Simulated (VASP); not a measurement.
**What goes wrong when the gap of MoSe2 is computed with a bad input**

Some runs for the gap of MoSe2 get a fault in the input on purpose. Which of them show, and how? The starting structure is a cell with measured lattice constants from the literature and the atomic positions of a computed structure of the Materials Project. The atoms were first relaxed with LDA in that cell, in a run that isn't shown, and the relaxed structure is the one below.

Main program and level: VASP 6.6.1; Kohn-Sham DFT with plane waves and PAW; LDA.

## 1. The structure

Symmetry: P6_3/mmc, No. 194, hexagonal system. Conventional cell: a = 3.288 Å, b = 3.288 Å, c = 12.925 Å, α = 90.00°, β = 90.00°, γ = 120.00°. Nearest to Mo lie 6 Se at 2.51 Å. Se has 3 Mo at 2.51 Å nearest. Farther neighbours and most contacts between anions are not listed.

Coordinates:

```cif
data_structure
_symmetry_space_group_name_H-M 'P6_3/mmc'
_symmetry_Int_Tables_number 194
_cell_length_a 3.2875
_cell_length_b 3.2875
_cell_length_c 12.9255
_cell_angle_alpha 90.000
_cell_angle_beta 90.000
_cell_angle_gamma 120.000
_cell_volume 120.98
loop_
_atom_site_label
_atom_site_type_symbol
_atom_site_symmetry_multiplicity
_atom_site_Wyckoff_symbol
_atom_site_fract_x
_atom_site_fract_y
_atom_site_fract_z
_atom_site_occupancy
Mo1 Mo 2 c 0.33333 0.66667 0.25000 1
Se1 Se 4 f 0.66667 0.33333 0.12239 1
```

## 2. Reference bands

The input, INCAR:

```
SYSTEM = MoSe2
PREC = Accurate
ENCUT = 350
EDIFF = 1E-06
NELM = 100
ISMEAR = 0
SIGMA = 0.03
LREAL = .FALSE.
ALGO = Normal
GGA = CA
NBANDS = 42
LASPH = .TRUE.
LORBIT = 11
LWAVE = .FALSE.
LCHARG = .FALSE.
KPAR = 8
```

The input, POSCAR:

```
MoSe2
1.0
    3.2875002100      0.0000000000      0.0000000000
   -1.6437501050      2.8470586968      0.0000000000
    0.0000000000      0.0000000000     12.9255000000
Mo Se
2 4
Direct
    0.3333333333      0.6666666667      0.2500000000
    0.6666666667      0.3333333333      0.7500000000
    0.6666666667      0.3333333333      0.1223857582
    0.3333333333      0.6666666667      0.6223857582
    0.6666666667      0.3333333333      0.3776142418
    0.3333333333      0.6666666667      0.8776142418
```

The input, KPOINTS:

```
Automatic mesh
0
Gamma
9 9 2
0 0 0
```

The input, KPOINTS_OPT:

```
Line mode
8
Line-mode
Reciprocal
  0.00000000   0.00000000   0.00000000 GAMMA
  0.50000000   0.00000000   0.00000000 M

  0.50000000   0.00000000   0.00000000 M
  0.33333333   0.33333333   0.00000000 K

  0.33333333   0.33333333   0.00000000 K
  0.00000000   0.00000000   0.00000000 GAMMA

  0.00000000   0.00000000   0.00000000 GAMMA
  0.00000000   0.00000000   0.50000000 A

  0.00000000   0.00000000   0.50000000 A
  0.50000000   0.00000000   0.50000000 L

  0.50000000   0.00000000   0.50000000 L
  0.33333333   0.33333333   0.50000000 H

  0.33333333   0.33333333   0.50000000 H
  0.00000000   0.00000000   0.50000000 A

  0.50000000   0.00000000   0.50000000 L
  0.50000000   0.00000000   0.00000000 M

  0.33333333   0.33333333   0.00000000 K
  0.33333333   0.33333333   0.50000000 H
```

Potentials, in the order of the species: Mo_sv and Se (LDA family, release 64).

Started as:

```
> mpirun -np 8 vasp_std
```

What it wrote:

```text
[banner, memory and clock lines left out]
running    8 mpi-ranks, on    1 nodes
 distrk:  each k-point on    1 cores,    8 groups
 distr:  one band on    1 cores,    1 groups

 POSCAR found type information on POSCAR MoSe
 POSCAR found :  2 types and       6 ions
|                                                                             |
|           W    W    AA    RRRRR   N    N  II  N    N   GGGG   !!!           |
|           W    W   A  A   R    R  NN   N  II  NN   N  G    G  !!!           |
|           W    W  A    A  R    R  N N  N  II  N N  N  G       !!!           |
|           W WW W  AAAAAA  RRRRR   N  N N  II  N  N N  G  GGG   !            |
|           WW  WW  A    A  R   R   N   NN  II  N   NN  G    G                |
|           W    W  A    A  R    R  N    N  II  N    N   GGGG   !!!           |
|                                                                             |
|     For optimal performance we recommend to set                             |
|       NCORE = 2 up to number-of-cores-per-socket                            |
|     NCORE specifies how many cores store one orbital (NPAR=cpu/NCORE).      |
|     This setting can greatly improve the performance of VASP for DFT.       |
|     The default, NCORE=1 might be grossly inefficient on modern             |
|     multi-core architectures or massively parallel machines. Do your        |
|     Unfortunately you need to use the default for GW and RPA                |
|     calculations (for HF NCORE is supported but not extensively tested      |
|     yet).                                                                   |
|                                                                             |

 LDA part: xc-table for (Slater(with rela. corr.)+CA(PZ))
 , standard interpolation
 POSCAR, INCAR and KPOINTS ok, starting setup
 FFT: planning ... GRIDC
 FFT: planning ... GRID_SOFT
 FFT: planning ... GRID
 WAVECAR not read
 entering main loop
       N       E                     dE             d eps       ncg     rms          rms(c)
DAV:   1     0.340006063754E+03    0.34001E+03   -0.22850E+04  2296   0.849E+02
DAV:   2    -0.303154623165E+02   -0.37032E+03   -0.35472E+03  2342   0.271E+02
DAV:   3    -0.471405395689E+02   -0.16825E+02   -0.16570E+02  2414   0.530E+01
DAV:   4    -0.473212066066E+02   -0.18067E+00   -0.18048E+00  2388   0.569E+00
DAV:   5    -0.473225292228E+02   -0.13226E-02   -0.13223E-02  2364   0.499E-01    0.265E+01
DAV:   6    -0.459607555168E+02    0.13618E+01   -0.61273E+00  2184   0.161E+01    0.714E+00
DAV:   7    -0.455877399953E+02    0.37302E+00   -0.35610E+00  2078   0.114E+01    0.714E+00
DAV:   8    -0.452419970165E+02    0.34574E+00   -0.48026E-01  2208   0.478E+00    0.143E+00
DAV:   9    -0.452409695685E+02    0.10274E-02   -0.64025E-02  2324   0.963E-01    0.673E-01
DAV:  10    -0.452385257759E+02    0.24438E-02   -0.83474E-03  2238   0.550E-01    0.868E-02
DAV:  11    -0.452385347115E+02   -0.89357E-05   -0.60161E-04  2242   0.105E-01    0.413E-02
DAV:  12    -0.452385321369E+02    0.25747E-05   -0.42766E-05  2328   0.244E-02    0.308E-02
DAV:  13    -0.452385308502E+02    0.12867E-05   -0.37371E-05  2228   0.332E-02    0.237E-02
DAV:  14    -0.452385299463E+02    0.90384E-06   -0.45976E-06  1992   0.127E-02
   1 F= -.45238530E+02 E0= -.45238530E+02  d E =-.255562E-20
 Start KPOINTS_OPT (optional k-point list driver)
k-point batch [1-24\72]
       N       E                     dE             ncg
DAV:   1    -0.340695937286E+04   -0.29579E+05     2352
DAV:   2    -0.121955704622E+05   -0.87886E+04     2364
DAV:   3    -0.125824337912E+05   -0.38686E+03     2386
DAV:   4    -0.125865425752E+05   -0.41088E+01     2320
DAV:   5    -0.125865715862E+05   -0.29011E-01     2378
DAV:   6    -0.125865719530E+05   -0.36679E-03     2358
DAV:   7    -0.125865719592E+05   -0.62154E-05     2208
DAV:   8    -0.125865719594E+05   -0.19956E-06     1704
[...]
k-point batch [49-72\72]
       N       E                     dE             ncg
DAV:   1    -0.369658602064E+04   -0.37675E+05     2312
DAV:   2    -0.122951379463E+05   -0.85986E+04     2314
DAV:   3    -0.126623222336E+05   -0.36718E+03     2388
DAV:   4    -0.126661771936E+05   -0.38550E+01     2284
DAV:   5    -0.126662030226E+05   -0.25829E-01     2318
DAV:   6    -0.126662033441E+05   -0.32154E-03     2312
DAV:   7    -0.126662033495E+05   -0.54266E-05     2086
DAV:   8    -0.126662033497E+05   -0.18529E-06     1712
```

Run time: 23 s. Hardware: 8 MPI ranks of Intel Xeon Platinum 8559C (Emerald Rapids), shared host; peak memory 1.8 GiB.

Lines that name or quote the potential files are left out of all logs, and their timing lines are given in words.

Parts of OUTCAR (step 2):

```text
ion  position               nearest neighbor table
   1  0.333  0.667  0.250-   3 2.51   5 2.51   3 2.51   5 2.51   3 2.51   5 2.51
   2  0.667  0.333  0.750-   4 2.51   6 2.51   4 2.51   6 2.51   4 2.51   6 2.51
   3  0.667  0.333  0.122-   1 2.51   1 2.51   1 2.51
   4  0.333  0.667  0.622-   2 2.51   2 2.51   2 2.51
   5  0.667  0.333  0.378-   1 2.51   1 2.51   1 2.51
   6  0.333  0.667  0.878-   2 2.51   2 2.51   2 2.51

  LATTYP: Found a hexagonal cell.
 ALAT       =     3.2875002100
 C/A-ratio  =     3.9317107755

 Subroutine GETGRP returns: Found 24 space group operations
 (whereof 12 operations were pure point group operations)

The static configuration has the point symmetry D_3d.
 The point group associated with its full space group is D_6h.

 Found     24 irreducible k-points:

   k-points           NKPTS =     24   k-points in BZ     NKDIM =     24   number of bands    NBANDS=     42

   dimension x,y,z NGX =    20 NGY =   20 NGZ =   80
   dimension x,y,z NGXF=    40 NGYF=   40 NGZF=  160

   ENCUT  =  350.0 eV  25.72 Ry    5.07 a.u.   5.01  5.01 19.72*2*pi/ulx,y,z

   NELECT =      52.0000    total number of electrons

 k-points in reciprocal lattice and weights: Automatic mesh
   0.00000000  0.00000000  0.00000000       0.006
   0.11111111 -0.00000000  0.00000000       0.037
   0.22222222 -0.00000000  0.00000000       0.037
   0.33333333 -0.00000000  0.00000000       0.037
   0.44444444 -0.00000000  0.00000000       0.037
   0.11111111  0.11111111  0.00000000       0.037
   0.22222222  0.11111111  0.00000000       0.074
   0.33333333  0.11111111  0.00000000       0.074
   0.44444444  0.11111111  0.00000000       0.037
[...]
0.33333333  0.22222222  0.50000000       0.074
   0.33333333  0.33333333  0.50000000       0.012

 average (electrostatic) potential at core
       1 -75.4687       2 -75.4687       3 -58.1010       4 -58.1010       5 -58.1010
       6 -58.1010

 E-fermi :   6.6549

 k-point     1 :       0.0000    0.0000    0.0000
  band No.  band energies     occupation
    ...
     22       4.8573      2.00000
     23       4.8573      2.00000
     24       5.3395      2.00000
     25       5.6630      2.00000
     26       6.4694      2.00000
     27       8.9193      0.00000
     28       8.9193      0.00000
     29       8.9814      0.00000
     30       8.9814      0.00000
     31       9.1327      0.00000
    ...

 k-point     2 :       0.1111   -0.0000    0.0000
  band No.  band energies     occupation
    ...
     22       4.5914      2.00000
     23       4.8666      2.00000
     24       5.3698      2.00000
     25       5.8483      2.00000
     26       6.1721      2.00000
     27       8.5340      0.00000
     28       8.5431      0.00000
     29       8.6463      0.00000
     30       8.8020      0.00000
     31       8.8553      0.00000
    ...

 k-point     3 :       0.2222   -0.0000    0.0000
  band No.  band energies     occupation
    ...
     22       4.4675      2.00000
     23       4.5433      2.00000
     24       5.2493      2.00000
     25       5.3508      2.00000
     26       5.4185      2.00000
     27       7.6767      0.00000
     28       8.3251      0.00000
     29       8.3371      0.00000
     30       8.5035      0.00000
     31       8.5889      0.00000
    ...

  Total       -2.2520581     -2.2520581     -0.9073404     -0.0000000      0.0000000      0.0000000
  in kB      -29.8250109    -29.8250109    -12.0163135     -0.0000000      0.0000000      0.0000000
  external PRESSURE =     -23.8887784 kB  Pullay stress =       0.0000000 kB

  energy-cutoff  :      350.00
  volume of cell :      120.98
      direct lattice vectors                 reciprocal lattice vectors
     3.287500210  0.000000000  0.000000000     0.304182490  0.175619843  0.000000000
    -1.643750105  2.847058697  0.000000000     0.000000000  0.351239685  0.000000000
     0.000000000  0.000000000 12.925500000     0.000000000  0.000000000  0.077366446

 POSITION                                       TOTAL-FORCE (eV/Angst)
 -----------------------------------------------------------------------------------
     -0.00000      1.89804      3.23137        -0.000000      0.000000      0.000000
      1.64375      0.94902      9.69412         0.000000     -0.000000      0.000000
      1.64375      0.94902      1.58190         0.000000     -0.000000      0.000239
     -0.00000      1.89804      8.04465        -0.000000      0.000000      0.000239
      1.64375      0.94902      4.88085         0.000000     -0.000000     -0.000239
     -0.00000      1.89804     11.34360        -0.000000      0.000000     -0.000239
 -----------------------------------------------------------------------------------
    total drift:                                0.000000     -0.000000      0.000000

  FREE ENERGIE OF THE ION-ELECTRON SYSTEM (eV)
  ---------------------------------------------------
  free  energy   TOTEN  =       -45.2385299463 eV

  energy  without entropy=      -45.2385299463  energy(sigma->0) =      -45.23852995

 total charge
# of ion       s       p       d       tot
------------------------------------------
    1        2.282   6.192   3.989  12.462
    2        2.282   6.192   3.989  12.462
    3        1.482   2.333   0.067   3.882
    4        1.482   2.333   0.067   3.882
    5        1.482   2.333   0.067   3.882
    6        1.482   2.333   0.067   3.882
--------------------------------------------------
tot         10.493  21.715   8.244  40.452

[... 3 further parts left out ...]
```

Spin-orbit coupling is off here; it would split degenerate levels. At this level the cell is under a tension of 2.4 GPa, so at these settings it is away from equilibrium.

The reference gap is 0.779 eV.

## 3. Bands with a wide metal-type smearing

A slip made on purpose: a wide metal-type smearing. Against step 2 the input has ISMEAR = 1 and SIGMA = 1 (also changed: NELM).

Changes to INCAR since step 2:

```diff
@@ -4,5 +4,5 @@
 EDIFF = 1E-06
-NELM = 100
-ISMEAR = 0
-SIGMA = 0.03
+NELM = 60
+ISMEAR = 1
+SIGMA = 1
 LREAL = .FALSE.
```

POSCAR is that of step 2.

KPOINTS is that of step 2.

KPOINTS_OPT is that of step 2.

Started as:

```
> mpirun -np 8 vasp_std
```

What it wrote:

```text
[banner, memory and clock lines left out]
running    8 mpi-ranks, on    1 nodes
[...]
[... a notice as in an earlier step ...]

 LDA part: xc-table for (Slater(with rela. corr.)+CA(PZ))
 , standard interpolation
 POSCAR, INCAR and KPOINTS ok, starting setup
[...]
entering main loop
       N       E                     dE             d eps       ncg     rms          rms(c)
DAV:   1     0.340019362902E+03    0.34002E+03   -0.22850E+04  2296   0.849E+02
DAV:   2    -0.301481972021E+02   -0.37017E+03   -0.35455E+03  2342   0.271E+02
DAV:   3    -0.469609763280E+02   -0.16813E+02   -0.16565E+02  2414   0.530E+01
DAV:   4    -0.471401486262E+02   -0.17917E+00   -0.17902E+00  2388   0.568E+00
[...]
DAV:  12    -0.450274825023E+02    0.17150E-05   -0.38424E-05  2298   0.229E-02    0.290E-02
DAV:  13    -0.450274811342E+02    0.13681E-05   -0.35955E-05  2228   0.324E-02    0.224E-02
DAV:  14    -0.450274805176E+02    0.61665E-06   -0.41836E-06  1970   0.120E-02
   1 F= -.45027481E+02 E0= -.45242682E+02  d E =0.645603E+00
 Start KPOINTS_OPT (optional k-point list driver)
k-point batch [1-24\72]
       N       E                     dE             ncg
DAV:   1    -0.341844227887E+04   -0.29590E+05     2352
DAV:   2    -0.122077291436E+05   -0.87893E+04     2364
DAV:   3    -0.125945458260E+05   -0.38682E+03     2386
DAV:   4    -0.125986551224E+05   -0.41093E+01     2320
DAV:   5    -0.125986841470E+05   -0.29025E-01     2378
DAV:   6    -0.125986845141E+05   -0.36712E-03     2358
DAV:   7    -0.125986845203E+05   -0.62444E-05     2224
DAV:   8    -0.125986845205E+05   -0.19701E-06     1712
[...]
k-point batch [49-72\72]
       N       E                     dE             ncg
DAV:   1    -0.370807122576E+04   -0.37686E+05     2312
DAV:   2    -0.123071361284E+05   -0.85991E+04     2314
DAV:   3    -0.126742665534E+05   -0.36713E+03     2388
DAV:   4    -0.126781216914E+05   -0.38551E+01     2284
DAV:   5    -0.126781475306E+05   -0.25839E-01     2318
DAV:   6    -0.126781478524E+05   -0.32178E-03     2304
DAV:   7    -0.126781478578E+05   -0.54373E-05     2094
DAV:   8    -0.126781478580E+05   -0.18662E-06     1704
```

Run time: 25 s. Hardware: 8 MPI ranks; peak memory 1.8 GiB.

Parts of OUTCAR (step 3):

```text
  Total       -2.9323795     -2.9323795     -1.2624356      0.0000000      0.0000000      0.0000000
  in kB      -38.8348104    -38.8348104    -16.7189985      0.0000000      0.0000000      0.0000000
  external PRESSURE =     -31.4628731 kB  Pullay stress =       0.0000000 kB

 POSITION                                       TOTAL-FORCE (eV/Angst)
 -----------------------------------------------------------------------------------
     -0.00000      1.89804      3.23137         0.000000     -0.000000      0.000000
      1.64375      0.94902      9.69412         0.000000      0.000000      0.000000
      1.64375      0.94902      1.58190         0.000000      0.000000      0.037021
     -0.00000      1.89804      8.04465        -0.000000     -0.000000      0.037021
      1.64375      0.94902      4.88085         0.000000     -0.000000     -0.037021
     -0.00000      1.89804     11.34360        -0.000000      0.000000     -0.037021
 -----------------------------------------------------------------------------------
    total drift:                                0.000000     -0.000000      0.000000

  FREE ENERGIE OF THE ION-ELECTRON SYSTEM (eV)
  ---------------------------------------------------
  free  energy   TOTEN  =       -45.0274805176 eV

  energy  without entropy=      -45.6730837336  energy(sigma->0) =      -45.24268159

[... 2 parts as in an earlier step ...]

[... 1 further part left out ...]
[key lines of the parts left out:]
E-fermi :   6.9829
```

With a wide metal-type smearing the gap is 0.778 eV, -0.001 eV from the reference.

## 4. Bands with a hybrid's name typed into the meta-GGA tag

A slip made on purpose: a hybrid's name typed into the meta-GGA tag. Against step 2 the input has METAGGA = HSE06 and no GGA (also changed: NELM).

Changes to INCAR since step 3:

```diff
@@ -5,7 +5,6 @@
 NELM = 60
-ISMEAR = 1
-SIGMA = 1
+ISMEAR = 0
+SIGMA = 0.03
 LREAL = .FALSE.
 ALGO = Normal
-GGA = CA
 NBANDS = 42
@@ -16 +15,2 @@
 KPAR = 8
+METAGGA = HSE06
```

POSCAR is that of step 3.

KPOINTS is that of step 3.

KPOINTS_OPT is that of step 3.

Started as:

```
> mpirun -np 8 vasp_std
```

What it wrote:

```text
[banner, memory and clock lines left out]
running    8 mpi-ranks, on    1 nodes
[...]
|                                                                             |
|           W    W    AA    RRRRR   N    N  II  N    N   GGGG   !!!           |
|           W    W   A  A   R    R  NN   N  II  NN   N  G    G  !!!           |
|           W    W  A    A  R    R  N N  N  II  N N  N  G       !!!           |
|           W WW W  AAAAAA  RRRRR   N  N N  II  N  N N  G  GGG   !            |
|           WW  WW  A    A  R   R   N   NN  II  N   NN  G    G                |
|           W    W  A    A  R    R  N    N  II  N    N   GGGG   !!!           |
|                                                                             |
|     For optimal performance we recommend to set                             |
|       NCORE = 2 up to number-of-cores-per-socket                            |
|     NCORE specifies how many cores store one orbital (NPAR=cpu/NCORE).      |
|     This setting can greatly improve the performance of VASP for DFT.       |
[...]
|     calculations (for HF NCORE is supported but not extensively tested      |
|     yet).                                                                   |
|                                                                             |

|                                                                             |
|     EEEEEEE  RRRRRR   RRRRRR   OOOOOOO  RRRRRR      ###     ###     ###     |
|     E        R     R  R     R  O     O  R     R     ###     ###     ###     |
|     E        R     R  R     R  O     O  R     R     ###     ###     ###     |
|     EEEEE    RRRRRR   RRRRRR   O     O  RRRRRR       #       #       #      |
|     E        R   R    R   R    O     O  R   R                               |
|     E        R    R   R    R   O     O  R    R      ###     ###     ###     |
|     EEEEEEE  R     R  R     R  OOOOOOO  R     R     ###     ###     ###     |
|                                                                             |
|     Error: One of the selected functionals does not exist.                  |
|                                                                             |
|       ---->  I REFUSE TO CONTINUE WITH THIS SICK JOB ... BYE!!! <----       |
|                                                                             |

1
1
1
1
1
1
1
1
```

Wall time 6.2 s (8 MPI ranks).

VASP stopped with this message: “Error: One of the selected functionals does not exist”.

[end of part 1 of 2]

[Lines on the potential files, build, host, timing and source positions are cut from VASP's logs without a mark.]

[Logs are printed without paths, hosts, clocks, repeated set-up lines and the standing remarks that a program may print on its own settings, such as how far it seeks lower states.]

[Hosts, paths, dates, database ids (printed as entryN), source tags and the programs' standing remarks are cut or masked in the printed files.]
